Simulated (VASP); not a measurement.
# ZrSc (P-6m2) in VASP: a series of runs

ZrSc is run at these levels: PBEsol; tasks: relaxation of cell and atoms.

All numbers are computed with VASP 6.6.1; they aren't measurements. Logs are shortened: lines on timing, memory, paths and dates and some standing lists are left out, and cuts for length are marked.

## (1) The cell of the first run

It takes space group P-6m2 (No. 187, hexagonal). Conventional cell: a = 3.005 Å, b = 3.005 Å, c = 4.750 Å, α = 90.00°, β = 90.00°, γ = 120.00°. Within 3.9 Å of Zr (site symmetry -6m2) lie 6 Sc at 2.94 Å and 6 Zr at 3.00 Å. Within 3.9 Å of Sc (site symmetry -6m2) lie 6 Zr at 2.94 Å and 6 Sc at 3.00 Å.

## (2) Relaxation of cell and atoms, PBEsol, target pressure 25 GPa, at which the enthalpy is minimised

INCAR reads:

```
SYSTEM = ZrSc
PREC = Accurate
ENCUT = 600
EDIFF = 1E-6
ISMEAR = 0
SIGMA = 0.1
LREAL = .FALSE.
LASPH = .TRUE.
NELM = 100
ALGO = Fast
ISIF = 3
LWAVE = .FALSE.
LCHARG = .FALSE.
GGA = PS
IBRION = 2
NSW = 70
EDIFFG = -0.008
PSTRESS = 250.0
```

KPOINTS reads:

```
regular mesh
0
G
  18 18 10
  0 0 0
```

POSCAR reads:

```
ZrSc
1.0
    3.0045220699      0.0000000000      0.0000000000
   -1.5022610350      2.6019924387      0.0000000000
    0.0000000000      0.0000000000      4.7504630960
Zr Sc
1 1
Direct
    0.6666666667      0.3333333333      0.0000000000
    0.0000000000      0.0000000000      0.5000000000
```

Potentials or basis: VASP PAW PBE potentials, release 64 (Zr_sv, Sc_sv).

On the command line:

```bash
> cat potpaw_PBE.64/Zr_sv/POTCAR potpaw_PBE.64/Sc_sv/POTCAR > POTCAR
> mpirun -np 1 vasp_std > vasp.out
```

OUTCAR:

```text
SYSTEM = ZrSc
   PREC = Accurate
   ENCUT = 600
   EDIFF = 1E-6
   ISMEAR = 0
   LREAL = .FALSE.
   LASPH = .TRUE.
   NELM = 100
   ISIF = 3
   GGA = PS
   IBRION = 2
   NSW = 70
   EDIFFG = -0.008
   PSTRESS = 250.0

 ion  position               nearest neighbor table
   1  0.667  0.333  0.000-   2 2.94   2 2.94   2 2.94   2 2.94   2 2.94   2 2.94
   2  0.000  0.000  0.500-   1 2.94   1 2.94   1 2.94   1 2.94   1 2.94   1 2.94

  LATTYP: Found a hexagonal cell.
 ALAT       =     3.0045220699
 C/A-ratio  =     1.5811044104

  Lattice vectors:

 A1 = (   3.0045220699,   0.0000000000,   0.0000000000)
 A2 = (  -1.5022610350,   2.6019924387,   0.0000000000)
 A3 = (   0.0000000000,   0.0000000000,   4.7504630960)

Analysis of symmetry for initial positions (statically):
=====================================================================
 Subroutine PRICEL returns:
 Original cell was already a primitive cell.

 Routine SETGRP: Setting up the symmetry group for a
 hexagonal supercell.

 Subroutine GETGRP returns: Found 12 space group operations
 (whereof 12 operations were pure point group operations)
 out of a pool of 24 trial point group operations.

The static configuration has the point symmetry D_3h.

Analysis of symmetry for dynamics (positions and initial velocities):
=====================================================================
 Subroutine PRICEL returns:
 Original cell was already a primitive cell.

 Routine SETGRP: Setting up the symmetry group for a
 hexagonal supercell.

 Subroutine GETGRP returns: Found 12 space group operations
 (whereof 12 operations were pure point group operations)
 out of a pool of 24 trial point group operations.

The dynamic configuration has the point symmetry D_3h.

 Subroutine INISYM returns: Found 12 space group operations
 (whereof 12 operations are pure point group operations),
 and found     1 'primitive' translations

----------------------------------------------------------------------------------------

                                     Primitive cell

  volume of cell :      37.1379

  direct lattice vectors                    reciprocal lattice vectors
     3.004522070  0.000000000  0.000000000     0.332831637  0.192160435  0.000000000
    -1.502261035  2.601992439  0.000000000     0.000000000  0.384320871  0.000000000
     0.000000000  0.000000000  4.750463096     0.000000000  0.000000000  0.210505793

  length of vectors
     3.004522070  3.004522070  4.750463096     0.384320871  0.384320871  0.210505793

  position of ions in fractional coordinates (direct lattice)
     0.666666667  0.333333333  0.000000000
     0.000000000  0.000000000  0.500000000

  ion indices of the primitive-cell ions
   primitive index   ion index
                 1           1
                 2           2

----------------------------------------------------------------------------------------

 KPOINTS: regular mesh

Automatic generation of k-mesh.
 Grid dimensions read from file:
 generate k-points for:   18   18   10

 Generating k-lattice:

  Cartesian coordinates                     Fractional coordinates (reciprocal lattice)
     0.018490647  0.010675580  0.000000000     0.055555556  0.000000000  0.000000000
     0.000000000  0.021351159  0.000000000     0.000000000  0.055555556  0.000000000
     0.000000000  0.000000000  0.021050579     0.000000000  0.000000000  0.100000000

  Length of vectors
     0.021351159  0.021351159  0.021050579

  Shift w.r.t. Gamma in fractional coordinates (k-lattice)
     0.000000000  0.000000000  0.000000000

 Subroutine IBZKPT returns following result:
 ===========================================

 Found    222 irreducible k-points:

 Following reciprocal coordinates:
            Coordinates               Weight
  0.000000  0.000000  0.000000      1.000000
  0.055556  0.000000  0.000000      6.000000
  0.111111  0.000000  0.000000      6.000000
  0.166667 -0.000000  0.000000      6.000000
  0.222222  0.000000  0.000000      6.000000
  0.277778  0.000000  0.000000      6.000000
[... 16 lines left out ...]
  0.333333  0.111111  0.000000     12.000000
  0.388889  0.111111  0.000000     12.000000
 [... further k-points ...]
   k-points           NKPTS =    222   k-points in BZ     NKDIM =    222   number of bands    NBANDS=     15
   number of dos      NEDOS =    301   number of ions     NIONS =      2
   total plane-waves  NPLWV =  23040
   dimension x,y,z NGX =    24 NGY =   24 NGZ =   40
   dimension x,y,z NGXF=    48 NGYF=   48 NGZF=   80
   ions per type =               1   1
   NGX,Y,Z   is equivalent  to a cutoff of  13.28, 13.28, 14.00 a.u.
   NGXF,Y,Z  is equivalent  to a cutoff of  26.56, 26.56, 28.00 a.u.
 SYSTEM =  ZrSc
   PREC   = accura    normal or accurate (medium, high low for compatibility)
   ISTART =      0    job   : 0-new  1-cont  2-samecut
   ICHARG =      2    charge: 1-file 2-atom 10-const
   ISPIN  =      1    spin polarized calculation?
   LNONCOLLINEAR =      F non collinear calculations
   LSORBIT =      F    spin-orbit coupling
   LASPH  =      T    aspherical Exc in radial PAW
   ENCUT  =  600.0 eV  44.10 Ry    6.64 a.u.   6.00  6.00  9.49*2*pi/ulx,y,z
   NELM   =    100;   NELMIN=  2; NELMDL= -5     # of ELM steps
   EDIFF  = 0.1E-05   stopping-criterion for ELM
   LREAL  =      F    real-space projection
   EDIFFG = -.8E-02   stopping-criterion for IOM
   NSW    =     70    number of steps for IOM
   IBRION =      2    ionic relax: 0-MD 1-quasi-New 2-CG
   NFREE  =      1    steps in history (QN), initial steepest desc. (CG)
   ISIF   =      3    stress and relaxation
   ISYM   =      2    0-nonsym 1-usesym 2-fastsym
   POTIM  = 0.5000    time-step for ionic-motion
   TEBEG  =    0.0;   TEEND  =   0.0 temperature during run
   PSTRESS=  250.0 pullay stress
   NELECT =      23.0000    total number of electrons
   NUPDOWN=      -1.0000    fix difference up-down
   EMIN   =  10.00;   EMAX   =-10.00  energy-range for DOS
   EFERMI =   0.00;   METHOD = LEGACY
   ISMEAR =     0;   SIGMA  =   0.10  broadening in eV -4-tet -1-fermi 0-gaus
   EFERMI_NEDOS =   21; number of points for ismear=-14 and -15
   IALGO  =     68    algorithm
   IMIX   =      4    mixing-type and parameters
     AMIX     =   0.40;   BMIX     =  1.00
     AMIX_MAG =   1.60;   BMIX_MAG =  1.00
  volume/ion in A,a.u.               =      18.57       125.31
  Fermi-wavevector in a.u.,A,eV,Ry     =   1.395442  2.637002 26.494042  1.947257
  Thomas-Fermi vector in A             =   2.518893
   LORBIT       =      0    0 simple, 1 ext, 2 COOP (PROOUT), +10 PAW based schemes
   GGA     = PS    functional components
   LHFCALC =     F    Hartree Fock is set to
   AEXX    =    0.0000 exact exchange contribution
   IVDW    =     0    specifies the selected vdW correction
   LEPSILON=     F    determine dielectric tensor
   LRPA    =     F    only Hartree local field effects (RPA)
 conjugate gradient relaxation of ions
 non-spin polarized calculation
 RMM-DIIS sequential band-by-band and
 Gauss-broadening in eV      SIGMA  =   0.10
  energy-cutoff  :      600.00
  volume of cell :       37.14
 maximum number of plane-waves:      1262
   NGX = 13   NGY = 13   NGZ = 19

--------------------------------------- Ionic step        1  -------------------------------------------

 number of electron      23.0000002 magnetization

 Free energy of the ion-electron system (eV)
  ---------------------------------------------------
  ext. energy  EPLUGINS =         0.00000000
  ---------------------------------------------------
  free energy    TOTEN  =       -15.16225483 eV

  energy without entropy =      -15.14368518  energy(sigma->0) =      -15.15297000

------------------------ aborting loop because EDIFF is reached ----------------------------------------

  FORCE on cell =-STRESS in cart. coord.  units (eV):
  Direction    XX          YY          ZZ          XY          YZ          ZX
  --------------------------------------------------------------------------------------
  -------------------------------------------------------------------------------------
  Total        5.0209620      5.0209620      5.3310338     -0.0000000      0.0000000     -0.0000000
  in kB      216.6108174    216.6108174    229.9877155     -0.0000000      0.0000000     -0.0000000
  external PRESSURE =     -28.9302166 kB  Pullay stress =     250.0000000 kB

 VOLUME and BASIS-vectors are now :
 -----------------------------------------------------------------------------
  energy-cutoff  :      600.00
  volume of cell :       37.14
      direct lattice vectors                 reciprocal lattice vectors
     3.004522070  0.000000000  0.000000000     0.332831637  0.192160435  0.000000000
    -1.502261035  2.601992439  0.000000000     0.000000000  0.384320871  0.000000000
     0.000000000  0.000000000  4.750463096     0.000000000  0.000000000  0.210505793
[... 160 lines left out ...]
  FREE ENERGIE OF THE ION-ELECTRON SYSTEM (eV)
  ---------------------------------------------------
  free  energy   TOTEN  =       -15.0436808157 eV

  energy  without entropy=      -15.0261244142  energy(sigma->0) =      -15.03490261

  enthalpy is  TOTEN    =        -9.3773699826 eV   P V=        5.6663108331

--------------------------------------- Ionic step        6  -------------------------------------------

 number of electron      23.0000004 magnetization

 Free energy of the ion-electron system (eV)
  ---------------------------------------------------
  ext. energy  EPLUGINS =         0.00000000
  ---------------------------------------------------
  free energy    TOTEN  =       -15.04325824 eV

  energy without entropy =      -15.02580088  energy(sigma->0) =      -15.03452956

 E-fermi :   8.6330     XC(G=0): -11.8653

 val. band max:        8.6329524816   @ k =   0.2222   0.1667   0.4000
 cond. band min:       8.6342812419   @ k =   0.2222   0.0000   0.1000
 fundamental gap:      0.0013287603
 Fermi energy:         8.6329692940

 k-point     1 :       0.0000    0.0000    0.0000
  band No.  band energies     occupation
      1     -39.7638      2.00000
      2     -39.3464      2.00000
      3     -18.9748      2.00000
      4     -18.0718      2.00000
      5     -18.0718      2.00000
      6     -17.1933      2.00000
      7     -16.7145      2.00000
      8     -16.7145      2.00000
      9       2.9878      2.00000
     10       5.7102      2.00000
     11      10.0361      0.00000
     12      10.0361      0.00000
     13      10.2936      0.00000
     14      10.5231      0.00000
     15      11.0614      0.00000
[... 397 lines left out ...]
 k-point    24 :       0.3889    0.1111    0.0000
  band No.  band energies     occupation
      1     -39.5710      2.00000
      2     -39.1580      2.00000
      3     -18.8466      2.00000
      4     -18.4962      2.00000
      5     -18.3377      2.00000
      6     -18.1246      2.00000
      7     -17.3302      2.00000
      8     -17.1554      2.00000
      9       6.1603      2.00000
     10       6.5912      2.00000
     11       6.9756      2.00000
     12       8.8074      0.01362
     13       9.5939      0.00000
     14      10.2552      0.00000
     15      10.8738      0.00000

 [... further k-points ...]

------------------------ aborting loop because EDIFF is reached ----------------------------------------

  FORCE on cell =-STRESS in cart. coord.  units (eV):
  Direction    XX          YY          ZZ          XY          YZ          ZX
  --------------------------------------------------------------------------------------
  -------------------------------------------------------------------------------------
  Total        5.6601681      5.6601681      5.6660196     -0.0000000     -0.0000000      0.0000000
  in kB      249.7493879    249.7493879    250.0075778     -0.0000000     -0.0000000      0.0000000
  external PRESSURE =      -0.1645488 kB  Pullay stress =     250.0000000 kB

 VOLUME and BASIS-vectors are now :
 -----------------------------------------------------------------------------
  energy-cutoff  :      600.00
  volume of cell :       36.31
      direct lattice vectors                 reciprocal lattice vectors
     2.959157947 -0.000000000  0.000000000     0.337933972  0.195106270  0.000000000
    -1.479578973  2.562705955 -0.000000000     0.000000000  0.390212540  0.000000000
    -0.000000000  0.000000000  4.788158936    -0.000000000  0.000000000  0.208848539

 POSITION                                       TOTAL-FORCE (eV/Angst)
 -----------------------------------------------------------------------------------
      1.47958      0.85424      0.00000         0.000000     -0.000000     -0.000000
     -1.47958      2.56271      2.39408        -0.000000      0.000000      0.000000
 -----------------------------------------------------------------------------------
    total drift:                               -0.000000      0.000000      0.000000

  FREE ENERGIE OF THE ION-ELECTRON SYSTEM (eV)
  ---------------------------------------------------
  free  energy   TOTEN  =       -15.0432582424 eV

  energy  without entropy=      -15.0258008787  energy(sigma->0) =      -15.03452956

  enthalpy is  TOTEN    =        -9.3774103816 eV   P V=        5.6658478608

 reached required accuracy - stopping structural energy minimisation
```

Run time: 11 min. Hardware: 1 thread of Intel Xeon Platinum 8488C (Sapphire Rapids), shared host; peak memory 0.31 GiB.

Results:

| Item | Value |
| --- | --- |
| Free energy | -15.0433 eV |
| Relaxed volume | 18.16 Å³/atom |
| Relaxed cell | a = 2.959 Å, b = 2.959 Å, c = 4.788 Å, α = 90.00°, β = 90.00°, γ = 120.00° |
| Space group after relaxing (to 0.1 Å) | P-6m2 (No. 187) |
| Energy change on relaxing (the run minimises the enthalpy) | +59.5 meV/atom |
| Ionic steps | 6 |
| Pressure after relaxing | 25.0 GPa |
| Band gap on the k mesh | zero (an odd number of electrons rules out a gap without spin polarisation) |

Step by step:
```csv
step,energy change (eV),largest force (eV/Å),pressure (GPa),volume (Å³)
1,0.0000,0.0000,22.11,37.14
2,0.2806,0.0000,29.11,35.36
3,0.1180,0.0000,25.12,36.33
4,0.1177,0.0000,25.07,36.32
5,0.1186,0.0000,25.00,36.31
6,0.1190,0.0000,24.98,36.31
```

Final structure:
```xyz
2
Lattice="2.9592 0.0000 0.0000 -1.4796 2.5627 0.0000 0.0000 0.0000 4.7882" Properties=species:S:1:pos:R:3 pbc="T T T"
Zr    1.4796    0.8542    0.0000
Sc   -1.4796    2.5627    2.3941
```

Caveat: the cell is relaxed towards a set pressure, so the run minimises the enthalpy, not the energy; the PAW data sets were made with another functional, which shifts forces and pressure a little.

## (3) Relaxation of cell and atoms, PBEsol, target pressure 12 GPa, at which the enthalpy is minimised

This run uses another cell than the first one, of 20.14 Å³/atom.

INCAR reads:

```
PREC = Accurate
ENCUT = 600
EDIFF = 1E-7
ISMEAR = 0
SIGMA = 0.1
LREAL = False
LASPH = True
NELM = 60
ALGO = Fast
ISIF = 3
LWAVE = False
LCHARG = False
GGA = PS
IBRION = 2
NSW = 70
EDIFFG = -0.008
PSTRESS = 120.0
```

KPOINTS reads:

```
Automatic mesh
0
Gamma
  15 15 8
```

POSCAR reads:

```
ZrSc
1.0
    3.0914153673      0.0000000000      0.0000000000
   -1.5457076837      2.6772442418      0.0000000000
    0.0000000000      0.0000000000      4.8655998401
Zr Sc
1 1
Direct
    0.6666666667      0.3333333333      0.0000000000
    0.0000000000      0.0000000000      0.5000000000
```

Potentials or basis: VASP PAW PBE potentials, release 64 (Zr_sv, Sc_sv).

On the command line:

```bash
> cat potpaw_PBE.64/Zr_sv/POTCAR potpaw_PBE.64/Sc_sv/POTCAR > POTCAR
> mpirun -np 1 vasp_std > vasp.out
```

Run time: 13 min. Hardware: 1 thread of Intel Xeon Platinum 8488C (Sapphire Rapids), shared host; peak memory 0.27 GiB.

Results (log left out):

```yaml
Free_energy: -15.4931 eV
Energy_change_on_relaxing_the_run_minimises_the_enthalpy: -0.1 meV/atom
Ionic_steps: 5
Pressure_after_relaxing: 12.0 GPa
Band_gap_on_the_k_mesh: zero (an odd number of electrons rules out a gap without spin polarisation)
```

The path:
| step | energy change (eV) | largest force (eV/Å) | pressure (GPa) | volume (Å³) |
| --- | --- | --- | --- | --- |
| 1 | 0.0000 | 0.0000 | 12.06 | 40.27 |
| 2 | -0.0031 | 0.0000 | 11.93 | 40.31 |
| 3 | -0.0046 | 0.0000 | 11.87 | 40.33 |
| 4 | 0.0012 | 0.0000 | 12.07 | 40.25 |
| 5 | -0.0002 | 0.0000 | 12.01 | 40.27 |

Final structure:
```xyz
2
Lattice="3.0865 0.0000 0.0000 -1.5433 2.6730 0.0000 0.0000 0.0000 4.8812" Properties=species:S:1:pos:R:3 pbc="T T T"
Zr    1.5433    0.8910    0.0000
Sc   -1.5433    2.6730    2.4406
```

Levels at points of the mesh, in eV from the Fermi level:
```
           k point  band 8  band 9  band 10  band 11  band 12  band 13  band 14  band 15
(0.00, 0.00, 0.00)  -25.71   -5.56    -2.67     1.36     1.36     1.59     1.79     2.28
(0.00, 0.00, 0.50)  -25.72   -3.93    -3.49     0.20     1.09     1.12     1.12     1.63
```

Caveat: the cell is relaxed towards a set pressure, so the run minimises the enthalpy, not the energy; the PAW data sets were made with another functional, which shifts forces and pressure a little.
